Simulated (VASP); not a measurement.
# RbLuSe2 (R-3m) in VASP: notebook, part 2 of 2

VASP 6.6.1. Earlier steps stand in the parts before.

### Step 4. Single point, PBEsol (29.35 Å³/atom)

This run uses another cell than the first one, of 29.35 Å³/atom.

The input, INCAR:

```
PREC = Accurate
ENCUT = 520
EDIFF = 1E-6
ISMEAR = -1
SIGMA = 0.03
LREAL = F
LASPH = T
NELM = 100
ALGO = Normal
ISIF = 2
LWAVE = F
LCHARG = F
GGA = PS
NBANDS = 31
```

The input, KPOINTS:

```
regular mesh
0
Gamma
  7 7 7
```

The input, POSCAR:

```
RbLuSe2
1.0
    2.0715605393      1.1960160350      7.8974807901
   -2.0715605393      1.1960160350      7.8974807901
    0.0000000000     -2.3920320700      7.8974807901
Rb Lu Se
1 1 2
Direct
    0.0000000000      0.0000000000      0.0000000000
    0.5000000000      0.5000000000      0.5000000000
    0.2317900000      0.2317900000      0.2317900000
    0.7682100000      0.7682100000      0.7682100000
```

Potentials or basis: VASP PAW PBE potentials, release 64 (Rb_sv, Lu, Se).

Started as:

```sh
> cat potpaw_PBE.64/Rb_sv/POTCAR potpaw_PBE.64/Lu/POTCAR potpaw_PBE.64/Se/POTCAR > POTCAR
> mpirun -np 1 vasp_std > vasp.out
```

OUTCAR:

```text
PREC = Accurate
   ENCUT = 520
   EDIFF = 1E-6
   ISMEAR = -1
   LREAL = F
   LASPH = T
   NELM = 100
   ISIF = 2
   GGA = PS

 ion  position               nearest neighbor table
   1  0.000  0.000  0.000-   4 3.39   3 3.39   4 3.39   4 3.39   3 3.39   3 3.39   2 4.62   2 4.62
                             2 4.62   2 4.62   2 4.62   2 4.62
   2  0.500  0.500  0.500-   3 2.85   4 2.85   3 2.85   3 2.85   4 2.85   4 2.85   1 4.62   1 4.62
                             1 4.62   1 4.62   1 4.62   1 4.62
   3  0.232  0.232  0.232-   2 2.85   2 2.85   2 2.85   1 3.39   1 3.39   1 3.39
   4  0.768  0.768  0.768-   2 2.85   2 2.85   2 2.85   1 3.39   1 3.39   1 3.39

  LATTYP: Found a trigonal (rhomboedric) cell.
 ALAT       =     8.2517889123
 COS(alpha) =     0.8739540095

  Lattice vectors:

 A1 = (   2.0715605393,   1.1960160350,   7.8974807901)
 A2 = (  -2.0715605393,   1.1960160350,   7.8974807901)
 A3 = (   0.0000000000,  -2.3920320700,   7.8974807901)

Analysis of symmetry for initial positions (statically):
=====================================================================
 Subroutine PRICEL returns:
[... 175 lines left out ...]
 E-fermi :   2.1430     XC(G=0):  -9.1985

 val. band max:        1.4566237378   @ k =   0.0000   0.0000   0.0000
 cond. band min:       3.3271395198   @ k =  -0.4286  -0.4286   0.1429
 fundamental gap:      1.8705157820
 Fermi energy:         2.1429820275

 k-point     1 :       0.0000    0.0000    0.0000
  band No.  band energies     occupation
      1     -54.1451      2.00000
      2     -24.8384      2.00000
      3     -24.8086      2.00000
      4     -24.7662      2.00000
      5     -24.7662      2.00000
      6     -10.6396      2.00000
[... 805 lines left out ...]
     30       7.0184      0.00000
     31       7.7146      0.00000

 [... further k-points ...]

------------------------ aborting loop because EDIFF is reached ----------------------------------------

  FORCE on cell =-STRESS in cart. coord.  units (eV):
  Direction    XX          YY          ZZ          XY          YZ          ZX
  --------------------------------------------------------------------------------------
  -------------------------------------------------------------------------------------
  Total       -1.0260288     -1.0260288     -0.8944130      0.0000000      0.0000000      0.0000000
  in kB      -14.0021808    -14.0021808    -12.2060237      0.0000000      0.0000000      0.0000000
  external PRESSURE =     -13.4034618 kB  Pullay stress =       0.0000000 kB

 VOLUME and BASIS-vectors are now :
 -----------------------------------------------------------------------------
  energy-cutoff  :      520.00
  volume of cell :      117.40
      direct lattice vectors                 reciprocal lattice vectors
     2.071560539  1.196016035  7.897480790     0.241363933  0.139351532  0.042207552
    -2.071560539  1.196016035  7.897480790    -0.241363933  0.139351532  0.042207552
     0.000000000 -2.392032070  7.897480790     0.000000000 -0.278703064  0.042207552

 POSITION                                       TOTAL-FORCE (eV/Angst)
 -----------------------------------------------------------------------------------
      0.00000      0.00000      0.00000         0.000000     -0.000000     -0.000000
      0.00000      0.00000     11.84622        -0.000000      0.000000      0.000000
      0.00000      0.00000      5.49167         0.000000     -0.000000     -0.189894
      0.00000      0.00000     18.20077         0.000000      0.000000      0.189894
 -----------------------------------------------------------------------------------
    total drift:                               -0.000000      0.000000     -0.000000

  FREE ENERGIE OF THE ION-ELECTRON SYSTEM (eV)
  ---------------------------------------------------
  free  energy   TOTEN  =       -20.3923767789 eV

  energy  without entropy=      -20.3923767789  energy(sigma->0) =      -20.39237678
```

OSZICAR:

```text
N       E                     dE             d eps       ncg     rms          rms(c)
DAV:   1     0.327283650840E+03    0.32728E+03   -0.19092E+04  3917   0.370E+03
DAV:   2     0.209817543473E+02   -0.30630E+03   -0.28867E+03  3443   0.614E+02
DAV:   3    -0.180600839087E+02   -0.39042E+02   -0.38366E+02  3595   0.120E+02
DAV:   4    -0.211266021173E+02   -0.30665E+01   -0.30444E+01  4832   0.303E+01
DAV:   5    -0.212247031799E+02   -0.98101E-01   -0.98020E-01  3584   0.396E+00    0.738E+00
DAV:   6    -0.204619411397E+02    0.76276E+00   -0.14390E+00  4638   0.383E+01    0.425E+00
DAV:   7    -0.203920148590E+02    0.69926E-01   -0.10042E+00  3535   0.466E+00    0.173E+00
DAV:   8    -0.203908017197E+02    0.12131E-02   -0.10447E-01  3949   0.346E+00    0.493E-01
DAV:   9    -0.203915768804E+02   -0.77516E-03   -0.83477E-03  3678   0.128E+00    0.159E-01
DAV:  10    -0.203921432063E+02   -0.56633E-03   -0.18651E-03  3905   0.204E-01    0.989E-02
DAV:  11    -0.203923563313E+02   -0.21312E-03   -0.28024E-04  3312   0.150E-01    0.278E-02
DAV:  12    -0.203923725319E+02   -0.16201E-04   -0.91470E-05  3972   0.725E-02    0.978E-03
DAV:  13    -0.203923769173E+02   -0.43855E-05   -0.19963E-05  3276   0.273E-02    0.393E-03
DAV:  14    -0.203923767789E+02    0.13846E-06   -0.13878E-06  2604   0.106E-02
   1 F= -.20392377E+02 E0= -.20392377E+02  d E =-.221769E-11
```

Wall time 6.1 min (1 thread of Intel Xeon Platinum 8488C (Sapphire Rapids), shared host); peak memory 0.66 GiB.

What came out:

```
Free energy            : -20.3924 eV
Pressure               : -1.3 GPa
Largest force          : 0.190 eV/Å
Band gap on the k mesh : 1.87 eV (least direct gap 2.50 eV)
```

Forces on the atoms (eV/Å):
```
Rb   0.000  0.000  0.000
Lu   0.000  0.000  0.000
Se   0.000  0.000 -0.190
Se   0.000  0.000  0.190
```

Levels at points of the mesh, in eV from the valence-band top:
```csv
k point,band 19,band 20,band 21,band 22,band 23,band 24,band 25,band 26,band 27,band 28
"(0.00, 0.00, 0.00)",-1.64,-1.64,-0.35,0.00,0.00,2.50,2.98,3.17,3.17,4.74
```

Caveat: the PAW data sets were made with another functional, which shifts forces and pressure a little; spin-orbit coupling is left out, which moves the levels of the heavy elements; an odd mesh through Γ misses points on the zone boundary, where band edges can lie.

### Step 5. Single point, PBEsol (30.22 Å³/atom)

This run uses another cell than the first one, of 30.22 Å³/atom.

The input, INCAR:

```
PREC     = Accurate       # precision mode
ENCUT    = 520            # plane-wave cutoff, eV
EDIFF    = 1E-7           # SCF threshold, eV
ISMEAR   = -1             # smearing method
SIGMA    = 0.03           # smearing width, eV
LREAL    = False          # projectors in reciprocal space
LASPH    = True           # aspherical terms in the spheres
NELM     = 60             # most SCF steps
ALGO     = Normal         # electronic algorithm
ISIF     = 2              # what is computed and relaxed
LWAVE    = False          # write WAVECAR
LCHARG   = True           # write CHGCAR
GGA      = PS             # functional
LELF     = True           # ELF
LVHAR    = True         
NBANDS   = 31             # bands
```

The input, KPOINTS:

```
Automatic mesh
0
Gamma
  7 7 7
```

The input, POSCAR:

```
RbLuSe2
1.0
    2.0918712516      1.2077424302      7.9749120101
   -2.0918712516      1.2077424302      7.9749120101
    0.0000000000     -2.4154848604      7.9749120101
Rb Lu Se
1 1 2
Direct
    0.0000000000      0.0000000000      0.0000000000
    0.5000000000      0.5000000000      0.5000000000
    0.2317900000      0.2317900000      0.2317900000
    0.7682100000      0.7682100000      0.7682100000
```

Started as:

```sh
> cat potpaw_PBE.64/Rb_sv/POTCAR potpaw_PBE.64/Lu/POTCAR potpaw_PBE.64/Se/POTCAR > POTCAR
> mpirun -np 1 vasp_std > vasp.out
```

It took 7.3 min on 1 thread of Intel Xeon Platinum 8488C (Sapphire Rapids), shared host; peak memory 0.67 GiB.

Results (log left out):

```
Free energy            : -20.3493 eV
Pressure               : -2.6 GPa
Largest force          : 0.318 eV/Å
Band gap on the k mesh : 1.93 eV (least direct gap 2.42 eV)
```

Forces on the atoms (eV/Å):
```
Rb   0.000  0.000  0.000
Lu   0.000  0.000  0.000
Se   0.000  0.000 -0.318
Se   0.000  0.000  0.318
```

Stress tensor (GPa, compression positive):
```
-2.62  0.00  0.00
 0.00 -2.62  0.00
 0.00  0.00 -2.49
```

Levels at points of the mesh, in eV from the valence-band top:
```csv
k point,band 21,band 22,band 23,band 24,band 25,band 26
"(0.00, 0.00, 0.00)",-0.34,0.00,0.00,2.42,2.98,3.18
```

Caveat: the PAW data sets were made with another functional, which shifts forces and pressure a little; spin-orbit coupling is left out, which moves the levels of the heavy elements; an odd mesh through Γ misses points on the zone boundary, where band edges can lie.

### Step 6. Single point, PBEsol (zz strain of -2 %)

The input, INCAR:

```
  ALGO = Normal
  EDIFF = 1E-7
  ENCUT = 520
  GGA = PS
  ISIF = 2
  ISMEAR = -1
  LASPH = T
  LCHARG = F
  LREAL = F
  LWAVE = F
  NBANDS = 31
  NELM = 60
  PREC = Accurate
  SIGMA = 0.03
```

The input, KPOINTS:

```
k-points
0
Gamma
  7 7 7
```

The input, POSCAR:

```
RbLuSe2
1.0
    2.0647010171      1.1920556880      7.7139034000
   -2.0647010171      1.1920556880      7.7139034000
    0.0000000000     -2.3841113760      7.7139034000
Rb Lu Se
1 1 2
Direct
    0.0000000000      0.0000000000      0.0000000000
    0.5000000000      0.5000000000      0.5000000000
    0.2317900000      0.2317900000      0.2317900000
    0.7682100000      0.7682100000      0.7682100000
```

Potentials or basis: VASP PAW PBE potentials, release 64 (Rb_sv, Lu, Se).

Started as:

```sh
> cat potpaw_PBE.64/Rb_sv/POTCAR potpaw_PBE.64/Lu/POTCAR potpaw_PBE.64/Se/POTCAR > POTCAR
> mpirun -np 1 vasp_std > vasp.out
```

Wall time 3.7 min (1 thread of Intel Xeon 6975P-C (Granite Rapids), shared host); peak memory 0.55 GiB.

Results (log left out):

```yaml
Free_energy: -20.3998 eV
Pressure: 0.0 GPa
Largest_force: 0.034 eV/Å
Band_gap_on_the_k_mesh: 1.85 eV (least direct gap 2.67 eV)
```

Forces on the atoms (eV/Å):
```
Rb   0.000  0.000  0.000
Lu   0.000  0.000  0.000
Se   0.000  0.000 -0.034
Se   0.000  0.000  0.034
```

Stress tensor (GPa, compression positive):
```
-0.38  0.00  0.00
 0.00 -0.38  0.00
 0.00  0.00  0.88
```

Levels at points of the mesh, in eV from the valence-band top:
```csv
k point,band 21,band 22,band 23,band 24,band 25,band 26
"(0.00, 0.00, 0.00)",-0.26,0.00,0.00,2.70,3.04,3.16
```

Caveat: the cell differs from its parent crystal (zz strain of -2 %); the PAW data sets were made with another functional, which shifts forces and pressure a little; spin-orbit coupling is left out, which moves the levels of the heavy elements; an odd mesh through Γ misses points on the zone boundary, where band edges can lie.

### Step 7. Summary

```tsv
cell	gap on the mesh (eV)	pressure (GPa)	largest force (eV/Å)
a = 8.057 Å, angles 29.1°, 4 atoms	1.70	2.3	0.16
a = 8.169 Å, angles 29.1°, 4 atoms	1.80	0.0	0.05
a = 8.252 Å, angles 29.1°, 4 atoms	1.87	-1.3	0.19
a = 8.333 Å, angles 29.1°, 4 atoms	1.93	-2.6	0.32
a = 8.074 Å, angles 29.6°, 4 atoms	1.85	0.0	0.03
```

Alike in all rows: task single point; level PBEsol; potentials or basis VASP PAW PBE potentials, release 64 (Rb_sv, Lu, Se); no spin polarisation; k mesh 7 × 7 × 7; cutoff (eV) 520; smearing fermi-dirac 0.03 eV.

Caveats: the PAW data sets were made with another functional, which shifts forces and pressure a little; spin-orbit coupling is left out, which moves the levels of the heavy elements; an odd mesh through Γ misses points on the zone boundary, where band edges can lie.

Total energies depend on the potentials used, so only differences within one code and one set of settings carry meaning.
